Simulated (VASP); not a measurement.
# ScIn (P1) in VASP: single point with r2SCAN

Aim: the single point of ScIn with r2SCAN.

Program: VASP 6.6.1. These are calculated values, not measurements. Logs are shortened: lines on timing, memory, paths and dates and some standing lists are left out, and cuts for length are marked.

**1. The cell of the first run**

The typed cell holds 2 atoms: a = 3.129 Å, b = 3.255 Å, c = 4.447 Å, α = 90.17°, β = 88.99°, γ = 90.00°.

**2. Single point, r2SCAN**

File POSCAR:

```
ScIn
1.0
    3.1291600000      0.0001200000      0.0281500000
    0.0001200000      3.2551200000     -0.0047900000
    0.0385900000     -0.0065600000      4.4467000000
Sc In
1 1
Direct
    0.9778800000      0.9789200000      0.0078200000
    0.5055600000      0.5300100000      0.4948300000
```

File INCAR.step1:

```
PREC = Accurate
ENCUT = 550
ISMEAR = 0
SIGMA = 0.1
LREAL = False
LASPH = True
NELM = 120
NBANDS = 19
GGA = PE
ALGO = Normal
EDIFF = 1E-5
LWAVE = True
LCHARG = False
GGA_COMPAT = False
```

File INCAR.step2:

```
PREC = Accurate
ENCUT = 550
EDIFF = 1E-6
ISMEAR = 0
SIGMA = 0.1
LREAL = False
LASPH = True
NELM = 120
ALGO = Normal
ISIF = 2
LWAVE = False
LCHARG = False
METAGGA = R2SCAN
LMIXTAU = True
NBANDS = 19
ISTART = 1
GGA_COMPAT = False
```

File KPOINTS:

```
regular mesh
0
Gamma
  5 5 4
```

Potentials or basis: VASP PAW PBE potentials, release 64 (Sc_sv, In_d).

The run is started by

```sh
$ cat potpaw_PBE.64/Sc_sv/POTCAR potpaw_PBE.64/In_d/POTCAR > POTCAR
$ cp INCAR.step1 INCAR
$ mpirun -np 1 vasp_std > vasp.out
$ cp INCAR.step2 INCAR
$ mpirun -np 1 vasp_std > vasp.out
```

OUTCAR:

```text
PREC = Accurate
   ENCUT = 550
   EDIFF = 1E-6
   ISMEAR = 0
   LREAL = False
   LASPH = True
   NELM = 120
   ISIF = 2
   METAGGA = R2SCAN
   ISTART = 1

 ion  position               nearest neighbor table
   1  0.978  0.979  0.008-   2 2.99   2 3.10   2 3.11   2 3.15   2 3.16   2 3.28   2 3.28   2 3.32

   2  0.506  0.530  0.495-   1 2.99   1 3.10   1 3.11   1 3.15   1 3.16   1 3.28   1 3.28   1 3.32

  LATTYP: Found a triclinic cell.
 ALAT       =     5.3921472207
 B/A-ratio  =     0.5803414652
 C/A-ratio  =     0.6036785335
 COS(alpha) =     0.0000619735
 COS(beta)  =     0.0024657968
 COS(gamma) =     0.5657667166

  Lattice vectors:

 A1 = (  -3.0905700000,  -0.0066800000,   4.4185500000)
 A2 = (  -3.1291600000,  -0.0001200000,  -0.0281500000)
 A3 = (  -0.0001200000,  -3.2551200000,   0.0047900000)

Analysis of symmetry for initial positions (statically):
=====================================================================
 Subroutine PRICEL returns:
 Original cell was already a primitive cell.

 Routine SETGRP: Setting up the symmetry group for a
 triclinic supercell.

 Subroutine GETGRP returns: Found  1 space group operations
 (whereof  1 operations were pure point group operations)
 out of a pool of  2 trial point group operations.

The static configuration has the point symmetry C_1 .

Analysis of symmetry for dynamics (positions and initial velocities):
=====================================================================
 Subroutine PRICEL returns:
 Original cell was already a primitive cell.

 Routine SETGRP: Setting up the symmetry group for a
 triclinic supercell.

 Subroutine GETGRP returns: Found  1 space group operations
 (whereof  1 operations were pure point group operations)
 out of a pool of  2 trial point group operations.

The dynamic configuration has the point symmetry C_1 .

 Subroutine INISYM returns: Found  1 space group operations
 (whereof  1 operations are pure point group operations),
 and found     1 'primitive' translations

----------------------------------------------------------------------------------------

                                     Primitive cell

[... 82 lines left out ...]
   ISTART =      1    job   : 0-new  1-cont  2-samecut
   ICHARG =      0    charge: 1-file 2-atom 10-const
   ISPIN  =      1    spin polarized calculation?
   LNONCOLLINEAR =      F non collinear calculations
   LSORBIT =      F    spin-orbit coupling
   LASPH  =      T    aspherical Exc in radial PAW
   ENCUT  =  550.0 eV  40.42 Ry    6.36 a.u.   5.98  6.22  8.50*2*pi/ulx,y,z
   NELM   =    120;   NELMIN=  2; NELMDL=  0     # of ELM steps
   EDIFF  = 0.1E-05   stopping-criterion for ELM
   LREAL  =      F    real-space projection
   EDIFFG = 0.1E-04   stopping-criterion for IOM
   NSW    =      0    number of steps for IOM
   IBRION =     -1    ionic relax: 0-MD 1-quasi-New 2-CG
   NFREE  =      0    steps in history (QN), initial steepest desc. (CG)
   ISIF   =      2    stress and relaxation
   ISYM   =      2    0-nonsym 1-usesym 2-fastsym
   POTIM  = 0.5000    time-step for ionic-motion
   TEBEG  =    0.0;   TEEND  =   0.0 temperature during run
   PSTRESS=    0.0 pullay stress
   NELECT =      24.0000    total number of electrons
   NUPDOWN=      -1.0000    fix difference up-down
   EMIN   =  10.00;   EMAX   =-10.00  energy-range for DOS
   EFERMI =   0.00;   METHOD = LEGACY
   ISMEAR =     0;   SIGMA  =   0.10  broadening in eV -4-tet -1-fermi 0-gaus
   EFERMI_NEDOS =   21; number of points for ismear=-14 and -15
   IALGO  =     38    algorithm
   IMIX   =      4    mixing-type and parameters
     AMIX     =   0.40;   BMIX     =  1.00
     AMIX_MAG =   1.60;   BMIX_MAG =  1.00
  volume/ion in A,a.u.               =      22.64       152.81
  Fermi-wavevector in a.u.,A,eV,Ry     =   1.324787  2.503484 23.879042  1.755060
  Thomas-Fermi vector in A             =   2.454296
   LORBIT       =      0    0 simple, 1 ext, 2 COOP (PROOUT), +10 PAW based schemes
   METAGGA = R2SCAN    functional components
   LHFCALC =     F    Hartree Fock is set to
   AEXX    =    0.0000 exact exchange contribution
   IVDW    =     0    specifies the selected vdW correction
   LEPSILON=     F    determine dielectric tensor
   LRPA    =     F    only Hartree local field effects (RPA)
 non-spin polarized calculation
 Gauss-broadening in eV      SIGMA  =   0.10
  energy-cutoff  :      550.00
  volume of cell :       45.29
 maximum number of plane-waves:      1340
   NGX = 11   NGY = 13   NGZ = 17

 number of electron      23.9999998 magnetization

 Free energy of the ion-electron system (eV)
  ---------------------------------------------------
  ext. energy  EPLUGINS =         0.00000000
  ---------------------------------------------------
  free energy    TOTEN  =       -34.96305554 eV

  energy without entropy =      -34.94949131  energy(sigma->0) =      -34.95627342

 E-fermi :   6.9132     XC(G=0): -11.4221

 val. band max:        6.9112212020   @ k =   0.0000   0.4000   0.0000
 cond. band min:       6.9285258639   @ k =   0.4000   0.0000   0.5000
 fundamental gap:      0.0173046620
 Fermi energy:         6.9132196927

 k-point     1 :       0.0000    0.0000    0.0000
  band No.  band energies     occupation
      1     -45.0630      2.00000
      2     -22.8162      2.00000
      3     -22.6066      2.00000
      4     -22.5203      2.00000
      5      -8.4586      2.00000
      6      -8.1918      2.00000
[... 505 lines left out ...]
      6      -8.1650      2.00000
[... 11 lines left out ...]
     18      12.7406      0.00000
     19      15.9574      0.00000

 [... further k-points ...]

------------------------ aborting loop because EDIFF is reached ----------------------------------------

  FORCE on cell =-STRESS in cart. coord.  units (eV):
  Direction    XX          YY          ZZ          XY          YZ          ZX
  --------------------------------------------------------------------------------------
  -------------------------------------------------------------------------------------
  Total        0.0240980     -0.6282961      0.0877614      0.0619831     -0.0664280     -0.3444432
  in kB        0.8524981    -22.2268111      3.1046780      2.1927342     -2.3499806    -12.1851362
  external PRESSURE =      -6.0898784 kB  Pullay stress =       0.0000000 kB

 VOLUME and BASIS-vectors are now :
 -----------------------------------------------------------------------------
  energy-cutoff  :      550.00
  volume of cell :       45.29
      direct lattice vectors                 reciprocal lattice vectors
     3.129160000  0.000120000  0.028150000     0.319599534 -0.000015863 -0.002773619
     0.000120000  3.255120000 -0.004790000    -0.000015859  0.307209004  0.000453348
     0.038590000 -0.006560000  4.446700000    -0.002023254  0.000331027  0.224903917

 POSITION                                       TOTAL-FORCE (eV/Angst)
 -----------------------------------------------------------------------------------
      3.06036      3.18657      0.05761         0.257966      0.441667     -0.320880
      1.60114      1.72206      2.21205        -0.257966     -0.441667      0.320880
 -----------------------------------------------------------------------------------
    total drift:                               -0.000630     -0.000095      0.000027

  FREE ENERGIE OF THE ION-ELECTRON SYSTEM (eV)
  ---------------------------------------------------
  free  energy   TOTEN  =       -34.9630555379 eV

  energy  without entropy=      -34.9494913115  energy(sigma->0) =      -34.95627342
```

Run time: 3.9 min. Hardware: 1 thread of Intel Xeon 8481C, shared host; peak memory 0.2 GiB.

Results:

```
Free energy            : -34.9631 eV
Pressure               : -0.6 GPa
Largest force          : 0.604 eV/Å
Band gap on the k mesh : zero (bands 12 and 13 overlap by 0.71 eV)
```

Forces on the atoms (eV/Å):
```
Sc   0.258  0.442 -0.321
In  -0.258 -0.442  0.321
```

Caveat: the k points lie up to 0.40 Å⁻¹ apart, too coarse for converged energies and pressures of a metal; the PAW data sets were made with another functional, which shifts forces and pressure a little; spin-orbit coupling is left out, which moves the levels of the heavy elements.
